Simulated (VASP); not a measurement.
# ThGe (Imm2) in VASP: single point with PBEsol

Aim: the single point of ThGe with PBEsol.

All numbers are computed with VASP 6.6.1; they aren't measurements. Logs are shortened: lines on timing, memory, paths and dates and some standing lists are left out, and cuts for length are marked.

**1. The cell of the first run**

It takes space group Imm2 (No. 44, orthorhombic). The conventional cell has a = 4.252 Å, b = 6.013 Å, c = 4.252 Å, α = 90.00°, β = 90.00°, γ = 90.00°. Within 3.8 Å of Th (site symmetry mm2) lie 6 Ge at 2.87 to 3.15 Å. Ge (site symmetry mm2) has 6 Th at 2.87 to 3.15 Å within 3.8 Å.

**2. Single point, PBEsol (atoms displaced along several vibrational modes)**

INCAR reads:

```
SYSTEM = ThGe
  PREC = Accurate
  ENCUT = 520
  EDIFF = 1E-6
  ISMEAR = 0
  SIGMA = 0.15
  LREAL = .FALSE.
  LASPH = .TRUE.
  NELM = 100
  ALGO = Normal
  ISIF = 2
  LWAVE = .FALSE.
  LCHARG = .FALSE.
  GGA = PS
  NBANDS = 20
```

KPOINTS reads:

```
regular mesh
0
G
  14 14 14
  0 0 0
```

POSCAR reads:

```
ThGe
1.0
    0.0000000000      3.0065623140      3.0065623140
    3.0065623140      0.0000000000      3.0065623140
    3.0065623140      3.0065623140      0.0000000000
Th Ge
1 1
Direct
    0.5000000000      0.5000000000      0.5107856678
    0.0000000000      0.0000000000     -0.0344579587
```

Potentials or basis: VASP PAW PBE potentials, release 64 (Th, Ge_d).

Launch:

```sh
$ cat potpaw_PBE.64/Th/POTCAR potpaw_PBE.64/Ge_d/POTCAR > POTCAR
$ mpirun -np 1 vasp_std > vasp.out
```

OUTCAR:

```text
SYSTEM = ThGe
   PREC = Accurate
   ENCUT = 520
   EDIFF = 1E-6
   ISMEAR = 0
   LREAL = .FALSE.
   LASPH = .TRUE.
   NELM = 100
   ISIF = 2
   GGA = PS

 ion  position               nearest neighbor table
   1  0.500  0.500  0.511-   2 2.87   2 2.87   2 3.01   2 3.01   2 3.15   2 3.15
   2  0.000  0.000  0.966-   1 2.87   1 2.87   1 3.01   1 3.01   1 3.15   1 3.15

  LATTYP: Found a face centered cubic cell.
 ALAT       =     6.0131246280

  Lattice vectors:

 A1 = (   0.0000000000,   3.0065623140,   3.0065623140)
 A2 = (   3.0065623140,   0.0000000000,   3.0065623140)
 A3 = (   3.0065623140,   3.0065623140,   0.0000000000)

Analysis of symmetry for initial positions (statically):
=====================================================================
 Subroutine PRICEL returns:
 Original cell was already a primitive cell.

 Routine SETGRP: Setting up the symmetry group for a
 face centered cubic supercell.

 Subroutine GETGRP returns: Found  4 space group operations
 (whereof  4 operations were pure point group operations)
 out of a pool of 48 trial point group operations.

The static configuration has the point symmetry C_2v.

Analysis of symmetry for dynamics (positions and initial velocities):
=====================================================================
 Subroutine PRICEL returns:
 Original cell was already a primitive cell.

 Routine SETGRP: Setting up the symmetry group for a
 face centered cubic supercell.

 Subroutine GETGRP returns: Found  4 space group operations
 (whereof  4 operations were pure point group operations)
 out of a pool of 48 trial point group operations.

The dynamic configuration has the point symmetry C_2v.

 Subroutine INISYM returns: Found  4 space group operations
 (whereof  4 operations are pure point group operations),
 and found     1 'primitive' translations

----------------------------------------------------------------------------------------

                                     Primitive cell

  volume of cell :      54.3551

  direct lattice vectors                    reciprocal lattice vectors
     0.000000000  3.006562314  3.006562314    -0.166302889  0.166302889  0.166302889
     3.006562314  0.000000000  3.006562314     0.166302889 -0.166302889  0.166302889
     3.006562314  3.006562314  0.000000000     0.166302889  0.166302889 -0.166302889

  length of vectors
[... 66 lines left out ...]
   total plane-waves  NPLWV =  32768
   dimension x,y,z NGX =    32 NGY =   32 NGZ =   32
   dimension x,y,z NGXF=    64 NGYF=   64 NGZF=   64
   ions per type =               1   1
   NGX,Y,Z   is equivalent  to a cutoff of  12.51, 12.51, 12.51 a.u.
   NGXF,Y,Z  is equivalent  to a cutoff of  25.02, 25.02, 25.02 a.u.
 SYSTEM =  ThGe
   PREC   = accura    normal or accurate (medium, high low for compatibility)
   ISTART =      0    job   : 0-new  1-cont  2-samecut
   ICHARG =      2    charge: 1-file 2-atom 10-const
   ISPIN  =      1    spin polarized calculation?
   LNONCOLLINEAR =      F non collinear calculations
   LSORBIT =      F    spin-orbit coupling
   LASPH  =      T    aspherical Exc in radial PAW
   ENCUT  =  520.0 eV  38.22 Ry    6.18 a.u.   7.91  7.91  7.91*2*pi/ulx,y,z
   NELM   =    100;   NELMIN=  2; NELMDL= -5     # of ELM steps
   EDIFF  = 0.1E-05   stopping-criterion for ELM
   LREAL  =      F    real-space projection
[... 7 lines left out ...]
   TEBEG  =    0.0;   TEEND  =   0.0 temperature during run
   PSTRESS=    0.0 pullay stress
   NELECT =      26.0000    total number of electrons
   NUPDOWN=      -1.0000    fix difference up-down
   EMIN   =  10.00;   EMAX   =-10.00  energy-range for DOS
   EFERMI =   0.00;   METHOD = LEGACY
   ISMEAR =     0;   SIGMA  =   0.15  broadening in eV -4-tet -1-fermi 0-gaus
   EFERMI_NEDOS =   21; number of points for ismear=-14 and -15
   IALGO  =     38    algorithm
   IMIX   =      4    mixing-type and parameters
     AMIX     =   0.40;   BMIX     =  1.00
     AMIX_MAG =   1.60;   BMIX_MAG =  1.00
  volume/ion in A,a.u.               =      27.18       183.40
  Fermi-wavevector in a.u.,A,eV,Ry     =   1.280322  2.419457 22.302988  1.639223
  Thomas-Fermi vector in A             =   2.412756
   LORBIT       =      0    0 simple, 1 ext, 2 COOP (PROOUT), +10 PAW based schemes
   GGA     = PS    functional components
   LHFCALC =     F    Hartree Fock is set to
   AEXX    =    0.0000 exact exchange contribution
   IVDW    =     0    specifies the selected vdW correction
   LEPSILON=     F    determine dielectric tensor
   LRPA    =     F    only Hartree local field effects (RPA)
 non-spin polarized calculation
 Gauss-broadening in eV      SIGMA  =   0.15
  energy-cutoff  :      520.00
  volume of cell :       54.36
 maximum number of plane-waves:      1476
   NGX = 15   NGY = 15   NGZ = 15

 number of electron      26.0000010 magnetization

 Free energy of the ion-electron system (eV)
  ---------------------------------------------------
  ext. energy  EPLUGINS =         0.00000000
  ---------------------------------------------------
  free energy    TOTEN  =       -14.49166809 eV

  energy without entropy =      -14.48568529  energy(sigma->0) =      -14.48867669

 E-fermi :   6.1051     XC(G=0): -10.7466

 val. band max:        6.1029448480   @ k =   0.0000   0.5000   0.4286
 cond. band min:       6.1087213027   @ k =   0.5000   0.4286   0.0000
 fundamental gap:      0.0057764546
 Fermi energy:         6.1051424237

 k-point     1 :       0.0000    0.0000    0.0000
  band No.  band energies     occupation
      1     -33.3585      2.00000
      2     -17.1866      2.00000
      3     -17.1812      2.00000
      4     -17.1512      2.00000
      5     -17.1508      2.00000
      6     -17.1466      2.00000
[... 541 lines left out ...]
     19       8.5922      0.00000
     20       9.0516      0.00000

 [... further k-points ...]
[... 5 lines left out ...]
  --------------------------------------------------------------------------------------
  -------------------------------------------------------------------------------------
  Total        0.5534780      0.5534780     -0.1637211     -0.2745904      0.0000000      0.0000000
  in kB       16.3143717     16.3143717     -4.8258585     -8.0938529      0.0000000      0.0000000
  external PRESSURE =       9.2676283 kB  Pullay stress =       0.0000000 kB

 VOLUME and BASIS-vectors are now :
 -----------------------------------------------------------------------------
  energy-cutoff  :      520.00
  volume of cell :       54.36
      direct lattice vectors                 reciprocal lattice vectors
     0.000000000  3.006562314  3.006562314    -0.166302889  0.166302889  0.166302889
     3.006562314  0.000000000  3.006562314     0.166302889 -0.166302889  0.166302889
     3.006562314  3.006562314  0.000000000     0.166302889  0.166302889 -0.166302889

 POSITION                                       TOTAL-FORCE (eV/Angst)
 -----------------------------------------------------------------------------------
      3.03899      3.03899      3.00656        -0.734150     -0.734150      0.000000
      2.90296      2.90296      0.00000         0.734150      0.734150     -0.000000
 -----------------------------------------------------------------------------------
    total drift:                                0.000476      0.000476      0.000000

  FREE ENERGIE OF THE ION-ELECTRON SYSTEM (eV)
  ---------------------------------------------------
  free  energy   TOTEN  =       -14.4916680949 eV

  energy  without entropy=      -14.4856852880  energy(sigma->0) =      -14.48867669
```

OSZICAR:

```text
N       E                     dE             d eps       ncg     rms          rms(c)
DAV:   1     0.247269591374E+03    0.24727E+03   -0.11985E+04 18496   0.257E+03
DAV:   2     0.239003340700E+02   -0.22337E+03   -0.21401E+03 18640   0.576E+02
DAV:   3    -0.130240978754E+02   -0.36924E+02   -0.36028E+02 19228   0.150E+02
DAV:   4    -0.159104726785E+02   -0.28864E+01   -0.28822E+01 32992   0.394E+01
DAV:   5    -0.159500623589E+02   -0.39590E-01   -0.39562E-01 23500   0.385E+00    0.332E+01
DAV:   6    -0.146342080434E+02    0.13159E+01   -0.34101E+00 25476   0.902E+00    0.212E+01
DAV:   7    -0.145423691376E+02    0.91839E-01   -0.26452E+00 27424   0.924E+00    0.105E+01
DAV:   8    -0.145067438114E+02    0.35625E-01   -0.23633E-01 25460   0.334E+00    0.414E+00
DAV:   9    -0.144933866832E+02    0.13357E-01   -0.42728E-02 25316   0.176E+00    0.163E+00
DAV:  10    -0.144917694326E+02    0.16173E-02   -0.20024E-02 29056   0.705E-01    0.266E-01
DAV:  11    -0.144916631485E+02    0.10628E-03   -0.12020E-03 21964   0.244E-01    0.140E-01
DAV:  12    -0.144916670721E+02   -0.39236E-05   -0.79760E-05 32020   0.494E-02    0.105E-01
DAV:  13    -0.144916682466E+02   -0.11745E-05   -0.89169E-07 17784   0.750E-03    0.670E-03
DAV:  14    -0.144916680949E+02    0.15178E-06   -0.20377E-07 12300   0.453E-03
   1 F= -.14491668E+02 E0= -.14488677E+02  d E =-.598281E-02
```

stdout:

```text
POSCAR found type information on POSCAR ThGe
 POSCAR found :  2 types and       2 ions
 scaLAPACK will be used
 -----------------------------------------------------------------------------
|                                                                             |
|                                                                             |
|     You enforced a specific xc type in the INCAR file but a different       |
|     I HOPE YOU KNOW WHAT YOU ARE DOING!                                     |
|                                                                             |
 -----------------------------------------------------------------------------

 LDA part: xc-table for (Slater+PW92), standard interpolation
 POSCAR, INCAR and KPOINTS ok, starting setup
 FFT: planning ... GRIDC
 FFT: planning ... GRID_SOFT
 FFT: planning ... GRID
 WAVECAR not read
 entering main loop
```

Run time: 5.5 min. Hardware: 1 thread of AMD EPYC 9R14 (Zen 4), shared host; peak memory 0.59 GiB.

Results:

```yaml
Free_energy: -14.4917 eV
Pressure: 0.9 GPa
Largest_force: 1.038 eV/Å
Band_gap_on_the_k_mesh: zero (bands 13 and 14 overlap by 0.13 eV)
```

Forces in eV/Å, atoms in the order of the input:
```
Th  -0.734 -0.734  0.000
Ge   0.734  0.734  0.000
```

Caveat: the cell differs from its parent crystal (atoms displaced along several vibrational modes); the PAW data sets were made with another functional, which shifts forces and pressure a little; spin-orbit coupling is left out, which moves the levels of the heavy elements.
